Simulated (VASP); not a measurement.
# La3In: cell size and functional, part 2 of 2

Aim: relax La3In at several levels of theory and compare the cells. The starting structure is a measured crystal structure from the Crystallography Open Database. The first relaxation on each setting starts from this cell expanded by 3 % in volume.

VASP 6.6.1.

Results so far: PBEsol 30.62 Å³ an atom; LDA 29.49 Å³ an atom; PBE 32.71 Å³ an atom.

**5. Relaxation with PBEsol + D3(BJ)**

Level of this step: PBEsol with D3(BJ); plane waves and PAW (La, In_d) (VASP).

D3 with Becke-Johnson damping keeps a finite attraction at short range. This run starts from the cell of an earlier relaxation, which isn't shown; the restart sets up the plane waves anew.

File INCAR:

```
SYSTEM = La3In
PREC = Accurate
ENCUT = 450
EDIFF = 1E-06
NELM = 100
ISMEAR = 1
SIGMA = 0.15
LREAL = .FALSE.
ALGO = Normal
GGA = PS
IVDW = 12
NBANDS = 29
LASPH = .TRUE.
LORBIT = 11
LWAVE = .FALSE.
LCHARG = .FALSE.
KPAR = 8
IBRION = 2
NSW = 50
ISIF = 3
EDIFFG = -0.006
```

File POSCAR:

```
La3In
1.0
    4.8611624568      0.0000000000      0.0000000000
    0.0000000000      4.8611624568      0.0000000000
    0.0000000000      0.0000000000      4.8611624568
La In
3 1
Direct
    0.5000000000      0.5000000000      0.0000000000
    0.5000000000      0.0000000000      0.5000000000
    0.0000000000      0.5000000000      0.5000000000
    0.0000000000      0.0000000000      0.0000000000
```

File KPOINTS:

```
Automatic mesh
0
Gamma
8 8 8
0 0 0
```

Potentials, in the order of the species: La and In_d (PBE family, release 64).

The run is started by

```sh
$ mpirun -np 8 vasp_std
```

The program printed:

```text
[banner, memory and clock lines left out]
running    8 mpi-ranks, on    1 nodes
[...]
[... a notice as in an earlier step ...]

 [... a notice as in an earlier step ...]

 LDA part: xc-table for (Slater+PW92), standard interpolation
 POSCAR, INCAR and KPOINTS ok, starting setup
[...]
entering main loop
       N       E                     dE             d eps       ncg     rms          rms(c)
DAV:   1     0.561178350318E+03    0.56118E+03   -0.15031E+04  2030   0.209E+03
DAV:   2     0.988270026318E+02   -0.46235E+03   -0.45174E+03  3182   0.461E+02
DAV:   3    -0.503567851706E+01   -0.10386E+03   -0.10220E+03  3024   0.281E+02
DAV:   4    -0.184040292998E+02   -0.13368E+02   -0.12841E+02  3868   0.933E+01
[...]
DAV:  14    -0.202471877604E+02   -0.42346E-05   -0.61260E-05  3644   0.463E-02    0.481E-03
DAV:  15    -0.202471877653E+02   -0.48694E-08   -0.10517E-05  2956   0.268E-02    0.299E-03
DAV:  16    -0.202471883790E+02   -0.61371E-06   -0.60432E-06  2876   0.179E-02
   1 F= -.22487741E+02 E0= -.22486540E+02  d E =-.224877E+02
[...]
reached required accuracy - stopping structural energy minimisation
```

Elapsed: 20 s, on 8 MPI ranks of Intel Xeon Platinum 8488C (Sapphire Rapids), shared host; peak memory 2.3 GiB; 2.5 min of CPU time.

OUTCAR, selected parts (step 5):

```text
 Edisp (eV)   -2.24055

  Total       0.01902     0.01902     0.01902    -0.00000    -0.00000    -0.00000
  in kB       0.26525     0.26525     0.26525    -0.00000    -0.00000    -0.00000
  external pressure =        0.27 kB  Pullay stress =        0.00 kB

 POSITION                                       TOTAL-FORCE (eV/Angst)
 -----------------------------------------------------------------------------------
      2.43058      2.43058      0.00000         0.000000      0.000000      0.000000
      2.43058      0.00000      2.43058         0.000000      0.000000      0.000000
      0.00000      2.43058      2.43058         0.000000      0.000000      0.000000
      0.00000      0.00000      0.00000         0.000000      0.000000      0.000000
 -----------------------------------------------------------------------------------
    total drift:                                0.000000      0.000000      0.000000

  FREE ENERGIE OF THE ION-ELECTRON SYSTEM (eV)
  ---------------------------------------------------
  free  energy   TOTEN  =       -22.4877411856 eV

  energy  without entropy=      -22.4841387012  energy(sigma->0) =      -22.48654036

[... 2 parts as in an earlier step ...]

[... 2 further parts left out ...]
[key lines of the parts left out:]
E-fermi :   9.3978
```

With PBEsol + D3(BJ) the relaxed cell holds 28.718 Å³ an atom, -12.65 % against the measured cell, with a = 4.861 Å. That is -6.20 % from PBEsol.

**6. Relaxation with r2SCAN**

r2SCAN adds the kinetic-energy density, costs more than a GGA and is run with LASPH. This run starts from the cell of an earlier relaxation, which isn't shown; the restart sets up the plane waves anew.

Changes to INCAR since step 5:

```diff
@@ -9,6 +9,5 @@
 ALGO = Normal
-GGA = PS
-IVDW = 12
+METAGGA = R2SCAN
+LASPH = .TRUE.
 NBANDS = 29
-LASPH = .TRUE.
 LORBIT = 11
```

File POSCAR:

```
La3In
1.0
    5.0765919507      0.0000000000      0.0000000000
    0.0000000000      5.0765919507      0.0000000000
    0.0000000000      0.0000000000      5.0765919507
La In
3 1
Direct
    0.5000000000      0.5000000000      0.0000000000
    0.5000000000      0.0000000000      0.5000000000
    0.0000000000      0.5000000000      0.5000000000
    0.0000000000      0.0000000000      0.0000000000
```

KPOINTS is that of step 5.

The run is started by

```sh
$ mpirun -np 8 vasp_std
```

The program printed:

```text
[banner, memory and clock lines left out]
running    8 mpi-ranks, on    1 nodes
[...]
[... a notice as in an earlier step ...]

 [... a notice as in an earlier step ...]

 LDA part: xc-table for (None), standard interpolation
 POSCAR, INCAR and KPOINTS ok, starting setup
[...]
entering main loop
       N       E                     dE             d eps       ncg     rms          rms(c)
DAV:   1     0.477661518984E+03    0.47766E+03   -0.15625E+04  2038   0.206E+03
DAV:   2    -0.241232068542E+01   -0.48007E+03   -0.46946E+03  3174   0.476E+02
DAV:   3    -0.111299473810E+03   -0.10889E+03   -0.10666E+03  3074   0.294E+02
DAV:   4    -0.123966344885E+03   -0.12667E+02   -0.12264E+02  3884   0.947E+01
[...]
DAV:  13    -0.113340932473E+03    0.73619E-07   -0.12417E-05  3204   0.237E-02    0.413E-03
DAV:  14    -0.113340931151E+03    0.13221E-05   -0.14083E-06  2052   0.158E-02    0.214E-03
DAV:  15    -0.113340930230E+03    0.92082E-06   -0.58679E-07  1588   0.127E-02
   1 F= -.11334093E+03 E0= -.11333851E+03  d E =-.113341E+03
[...]
reached required accuracy - stopping structural energy minimisation
```

Elapsed: 41 s, on 8 MPI ranks; peak memory 2.5 GiB.

OUTCAR, selected parts (step 6):

```text
  Total        0.0099820      0.0099820      0.0099820      0.0000000      0.0000000     -0.0000000
  in kB        0.1222392      0.1222392      0.1222392      0.0000000      0.0000000     -0.0000000
  external PRESSURE =       0.1222392 kB  Pullay stress =       0.0000000 kB

 POSITION                                       TOTAL-FORCE (eV/Angst)
 -----------------------------------------------------------------------------------
      2.53830      2.53830      0.00000         0.000000      0.000000      0.000000
      2.53830      0.00000      2.53830         0.000000      0.000000      0.000000
      0.00000      2.53830      2.53830         0.000000      0.000000      0.000000
      0.00000      0.00000      0.00000         0.000000      0.000000      0.000000
 -----------------------------------------------------------------------------------
    total drift:                                0.000000      0.000000      0.000000

  FREE ENERGIE OF THE ION-ELECTRON SYSTEM (eV)
  ---------------------------------------------------
  free  energy   TOTEN  =      -113.3409302303 eV

  energy  without entropy=     -113.3336577503  energy(sigma->0) =     -113.33850607

[... 2 parts as in an earlier step ...]

[... 2 further parts left out ...]
[key lines of the parts left out:]
E-fermi :   8.2737
```

With r2SCAN the relaxed cell holds 32.708 Å³ an atom, -0.52 % against the measured cell, with a = 5.077 Å. That is +6.83 % from PBEsol.

**7. Relaxation with r2SCAN + rVV10**

rVV10 adds a nonlocal correlation energy for dispersion. This run starts from the cell of an earlier relaxation, which isn't shown; the restart sets up the plane waves anew.

Changes to INCAR since step 6:

```diff
@@ -10,2 +10,6 @@
 METAGGA = R2SCAN
+LUSE_VDW = .TRUE.
+IVDW_NL = 2
+BPARAM = 11.95
+CPARAM = 0.0093
 LASPH = .TRUE.
```

File POSCAR:

```
La3In
1.0
    5.0476920589      0.0000000000      0.0000000000
    0.0000000000      5.0476920589      0.0000000000
    0.0000000000      0.0000000000      5.0476920589
La In
3 1
Direct
    0.5000000000      0.5000000000      0.0000000000
    0.5000000000      0.0000000000      0.5000000000
    0.0000000000      0.5000000000      0.5000000000
    0.0000000000      0.0000000000      0.0000000000
```

KPOINTS is that of step 6.

The run is started by

```sh
$ mpirun -np 8 vasp_std
```

The program printed:

```text
[banner, memory and clock lines left out]
running    8 mpi-ranks, on    1 nodes
[...]
[... a notice as in an earlier step ...]

|                                                                             |
|               ----> ADVICE to this user running VASP <----                  |
|                                                                             |
|     You have switched on vdW-DFT.                                           |
|     This routine was written and supplied by Jiri Klimes. We recommend      |
|     that you carefully read and cite the following publications:            |
|       J. Klimes, D.R. Bowler, A. Michelides                                 |
|          J. Phys.: Cond Matt. 22 022201 (2010)                              |
|       J. Klimes, D.R. Bowler, A. Michelides                                 |
|          Phys. Rev. B. 83, 195131 (2011)                                    |
|     and references therein.                                                 |
[...]
Total rVV10 correction in eV:      0.9083043    48.4247505
Total rVV10 correction in eV:      0.9083043    48.4247505
Total rVV10 correction in eV:      0.9083043    48.4247505
DAV:  18    -0.112426150443E+03   -0.61433E-06   -0.27639E-07  1540   0.111E-02
Total rVV10 correction in eV:      0.9083047    48.4247506
Total rVV10 correction in eV:      0.9083047    48.4247506
Total rVV10 correction in eV:      0.9083047    48.4247506
Total rVV10 correction in eV:      0.9083047    48.4247506
Total rVV10 correction in eV:      0.9083047    48.4247506
Total rVV10 correction in eV:      0.9083047    48.4247506
Total rVV10 correction in eV:      0.9083047    48.4247506
Total rVV10 correction in eV:      0.9083047    48.4247506
Total rVV10 correction in eV:      0.9083041    48.4247505
Total rVV10 correction in eV:      0.9083041    48.4247505
Total rVV10 correction in eV:      0.9083041    48.4247505
Total rVV10 correction in eV:      0.9083041    48.4247505
Total rVV10 correction in eV:      0.9083041    48.4247505
Total rVV10 correction in eV:      0.9083041    48.4247505
Total rVV10 correction in eV:      0.9083041    48.4247505
Total rVV10 correction in eV:      0.9083041    48.4247505
   1 F= -.11242615E+03 E0= -.11242378E+03  d E =-.112426E+03
[...]
reached required accuracy - stopping structural energy minimisation
```

Elapsed: 97 s, on 8 MPI ranks; peak memory 3.9 GiB; 13 min of CPU time.

OUTCAR, selected parts (step 7):

```text
  Total        0.0072191      0.0072191      0.0072191     -0.0000000      0.0000000     -0.0000000
  in kB        0.0899328      0.0899328      0.0899328     -0.0000000      0.0000000     -0.0000000
  external PRESSURE =       0.0899328 kB  Pullay stress =       0.0000000 kB

 POSITION                                       TOTAL-FORCE (eV/Angst)
 -----------------------------------------------------------------------------------
      2.52385      2.52385      0.00000         0.000000      0.000000      0.000000
      2.52385      0.00000      2.52385         0.000000      0.000000      0.000000
      0.00000      2.52385      2.52385         0.000000      0.000000      0.000000
      0.00000      0.00000      0.00000         0.000000      0.000000      0.000000
 -----------------------------------------------------------------------------------
    total drift:                               -0.000000      0.000001      0.000000

  FREE ENERGIE OF THE ION-ELECTRON SYSTEM (eV)
  ---------------------------------------------------
  free  energy   TOTEN  =      -112.4261504426 eV

  energy  without entropy=     -112.4190433038  energy(sigma->0) =     -112.42378140

[... 2 parts as in an earlier step ...]

[... 2 further parts left out ...]
[key lines of the parts left out:]
E-fermi :   8.4283
```

With r2SCAN + rVV10 the relaxed cell holds 32.153 Å³ an atom, -2.21 % against the measured cell, with a = 5.048 Å. That is +5.02 % from PBEsol.

**8. Relaxation with rev-vdW-DF2**

rev-vdW-DF2 revises the exchange of vdW-DF2 for solids. This run starts from the cell of an earlier relaxation, which isn't shown; the restart sets up the plane waves anew.

Changes to INCAR since step 7:

```diff
@@ -9,7 +9,8 @@
 ALGO = Normal
-METAGGA = R2SCAN
+GGA = MK
+AGGAC = 0
 LUSE_VDW = .TRUE.
-IVDW_NL = 2
-BPARAM = 11.95
-CPARAM = 0.0093
+PARAM1 = 0.1234
+PARAM2 = 0.711357
+ZAB_VDW = -1.8867
 LASPH = .TRUE.
```

File POSCAR:

```
La3In
1.0
    5.0192388436      0.0000000000      0.0000000000
    0.0000000000      5.0192388436      0.0000000000
    0.0000000000      0.0000000000      5.0192388436
La In
3 1
Direct
    0.5000000000      0.5000000000      0.0000000000
    0.5000000000      0.0000000000      0.5000000000
    0.0000000000      0.5000000000      0.5000000000
    0.0000000000      0.0000000000      0.0000000000
```

KPOINTS is that of step 7.

The run is started by

```sh
$ mpirun -np 8 vasp_std
```

The program printed:

```text
[banner, memory and clock lines left out]
running    8 mpi-ranks, on    1 nodes
[...]
[... a notice as in an earlier step ...]

 [... a notice as in an earlier step ...]

 [... a notice as in an earlier step ...]

 LDA part: xc-table for (Slater+PW92), standard interpolation
 POSCAR, INCAR and KPOINTS ok, starting setup
[...]
entering main loop
       N       E                     dE             d eps       ncg     rms          rms(c)
DAV:   1     0.572914784208E+03    0.57291E+03   -0.15144E+04  2030   0.202E+03
DAV:   2     0.112434002047E+03   -0.46048E+03   -0.45017E+03  3118   0.453E+02
DAV:   3     0.472315044141E+01   -0.10771E+03   -0.10619E+03  3019   0.282E+02
DAV:   4    -0.802263043271E+01   -0.12746E+02   -0.12346E+02  3844   0.936E+01
[...]
DAV:  12    -0.989009965367E+01   -0.61472E-05   -0.65281E-05  3444   0.535E-02    0.324E-03
DAV:  13    -0.989010119654E+01   -0.15429E-05   -0.11910E-05  2820   0.268E-02    0.190E-03
DAV:  14    -0.989010147916E+01   -0.28262E-06   -0.25005E-06  2364   0.132E-02
   1 F= -.98901015E+01 E0= -.98874346E+01  d E =-.989010E+01
[...]
reached required accuracy - stopping structural energy minimisation
```

It took 54 s on 8 MPI ranks; peak memory 4.4 GiB; 7 min of CPU time.

OUTCAR, selected parts (step 8):

```text
  Total        0.0039459      0.0039459      0.0039459     -0.0000000     -0.0000000      0.0000000
  in kB        0.0499965      0.0499965      0.0499965     -0.0000000     -0.0000000      0.0000000
  external PRESSURE =       0.0499965 kB  Pullay stress =       0.0000000 kB

 POSITION                                       TOTAL-FORCE (eV/Angst)
 -----------------------------------------------------------------------------------
      2.50962      2.50962      0.00000         0.000000      0.000000      0.000000
      2.50962      0.00000      2.50962         0.000000      0.000000      0.000000
      0.00000      2.50962      2.50962         0.000000      0.000000      0.000000
      0.00000      0.00000      0.00000         0.000000      0.000000      0.000000
 -----------------------------------------------------------------------------------
    total drift:                                0.000000      0.000000      0.000000

  FREE ENERGIE OF THE ION-ELECTRON SYSTEM (eV)
  ---------------------------------------------------
  free  energy   TOTEN  =        -9.8901014792 eV

  energy  without entropy=       -9.8821008119  energy(sigma->0) =       -9.88743459

[... 2 parts as in an earlier step ...]

[... 2 further parts left out ...]
[key lines of the parts left out:]
E-fermi :   8.4535
```

With rev-vdW-DF2 the relaxed cell holds 31.612 Å³ an atom, -3.85 % against the measured cell, with a = 5.019 Å. That is +3.25 % from PBEsol.

**9. Relaxation with PBEsol + D4**

D4 lets the coefficients depend on atomic charges too. This run starts from the cell of an earlier relaxation, which isn't shown; the restart sets up the plane waves anew.

Changes to INCAR since step 8:

```diff
@@ -9,10 +9,6 @@
 ALGO = Normal
-GGA = MK
-AGGAC = 0
-LUSE_VDW = .TRUE.
-PARAM1 = 0.1234
-PARAM2 = 0.711357
-ZAB_VDW = -1.8867
+GGA = PS
+IVDW = 13
+NBANDS = 29
 LASPH = .TRUE.
-NBANDS = 29
 LORBIT = 11
```

File POSCAR:

```
La3In
1.0
    4.9266864854      0.0000000000      0.0000000000
    0.0000000000      4.9266864854      0.0000000000
    0.0000000000      0.0000000000      4.9266864854
La In
3 1
Direct
    0.5000000000      0.5000000000      0.0000000000
    0.5000000000      0.0000000000      0.5000000000
    0.0000000000      0.5000000000      0.5000000000
    0.0000000000      0.0000000000      0.0000000000
```

KPOINTS is that of step 8.

The run is started by

```sh
$ mpirun -np 8 vasp_std
```

The program printed:

```text
[... set-up lines as in an earlier step ...]
 entering main loop
       N       E                     dE             d eps       ncg     rms          rms(c)
DAV:   1     0.556470514073E+03    0.55647E+03   -0.15038E+04  2030   0.206E+03
DAV:   2     0.100272235576E+03   -0.45620E+03   -0.44579E+03  3142   0.457E+02
DAV:   3    -0.533747496871E+01   -0.10561E+03   -0.10396E+03  3038   0.278E+02
DAV:   4    -0.184981011063E+02   -0.13161E+02   -0.12534E+02  3876   0.931E+01
[...]
DAV:  13    -0.203102090521E+02   -0.32369E-04   -0.26596E-04  3388   0.983E-02    0.759E-03
DAV:  14    -0.203102130691E+02   -0.40170E-05   -0.55159E-05  3244   0.442E-02    0.238E-03
DAV:  15    -0.203102131369E+02   -0.67796E-07   -0.71732E-06  2700   0.229E-02
   1 F= -.21141924E+02 E0= -.21140162E+02  d E =-.211419E+02
[...]
reached required accuracy - stopping structural energy minimisation
```

The job ended after 18 s (8 MPI ranks; peak memory 2.3 GiB; 2.3 min of CPU time).

Parts of OUTCAR (step 9):

```text
  Edisp (eV):   -0.83171

  Total       0.01949     0.01949     0.01949    -0.00000    -0.00000    -0.00000
  in kB       0.26118     0.26118     0.26118    -0.00000    -0.00000    -0.00000
  external pressure =        0.26 kB  Pullay stress =        0.00 kB

 POSITION                                       TOTAL-FORCE (eV/Angst)
 -----------------------------------------------------------------------------------
      2.46334      2.46334      0.00000         0.000000      0.000000      0.000000
      2.46334      0.00000      2.46334         0.000000      0.000000      0.000000
      0.00000      2.46334      2.46334         0.000000      0.000000      0.000000
      0.00000      0.00000      0.00000         0.000000      0.000000      0.000000
 -----------------------------------------------------------------------------------
    total drift:                                0.000000      0.000000      0.000000

  FREE ENERGIE OF THE ION-ELECTRON SYSTEM (eV)
  ---------------------------------------------------
  free  energy   TOTEN  =       -21.1419236683 eV

  energy  without entropy=      -21.1366373019  energy(sigma->0) =      -21.14016155

[... 2 parts as in an earlier step ...]

[... 2 further parts left out ...]
[key lines of the parts left out:]
E-fermi :   8.9558
```

With PBEsol + D4 the relaxed cell holds 29.895 Å³ an atom, -9.07 % against the measured cell, with a = 4.927 Å. That is -2.35 % from PBEsol.

**10. Comparison**

```csv
level,volume (Å³/atom),against the measured cell (%),a (Å),pressure left (GPa),core minutes
PBEsol,30.616,-6.88,4.9659,0.01,8.85
LDA,29.488,-10.31,4.9042,-0.03,7.73
PBE,32.712,-0.51,5.0768,0.01,7.44
PBEsol + D3(BJ),28.718,-12.65,4.8612,0.03,9.01
r2SCAN,32.708,-0.52,5.0766,0.01,18.0
r2SCAN + rVV10,32.153,-2.21,5.0477,0.01,49.5
rev-vdW-DF2,31.612,-3.85,5.0192,0.0,27.3
PBEsol + D4,29.895,-9.07,4.9267,0.03,8.77
```

Core minutes are wall time times ranks, summed over the relaxations behind a row (those for a bulk modulus apart), on shared hosts.

**11. Results**

* volume, PBEsol: 30.62 Å³/atom
* volume, LDA: 29.49 Å³/atom
* volume, PBE: 32.71 Å³/atom
* volume, PBEsol + D3(BJ): 28.72 Å³/atom
* volume, r2SCAN: 32.71 Å³/atom
* volume, r2SCAN + rVV10: 32.15 Å³/atom
* volume, rev-vdW-DF2: 31.61 Å³/atom
* volume, PBEsol + D4: 29.90 Å³/atom

Across 8 levels the volume of La3In spans 13.9 %, from 28.72 Å³ an atom (PBEsol + D3(BJ)) to 32.71 Å³ (PBE). Against the measured volume of the starting structure, PBE comes nearest (-0.5 %) and PBEsol + D3(BJ) lies farthest (-12.7 %). The measured cell holds zero-point expansion and, unless it was taken cold, thermal expansion, which the runs lack, so small differences decide nothing. Adding D3(BJ) to PBEsol changes the volume by -6.2 %. Adding rVV10 to r2SCAN changes the volume by -1.7 %. Adding D4 to PBEsol changes the volume by -2.4 %. All runs keep the symmetry of the start, so they can't find a distortion of lower symmetry. Further runs on this material are not shown.

[Lines on the potential files, build, host, timing and source positions are cut from VASP's logs without a mark.]

[Logs are printed without paths, hosts, clocks, repeated set-up lines and the standing remarks that a program may print on its own settings, such as how far it seeks lower states.]

[Hosts, paths, dates, database ids (printed as entryN), source tags and the programs' standing remarks are cut or masked in the printed files.]
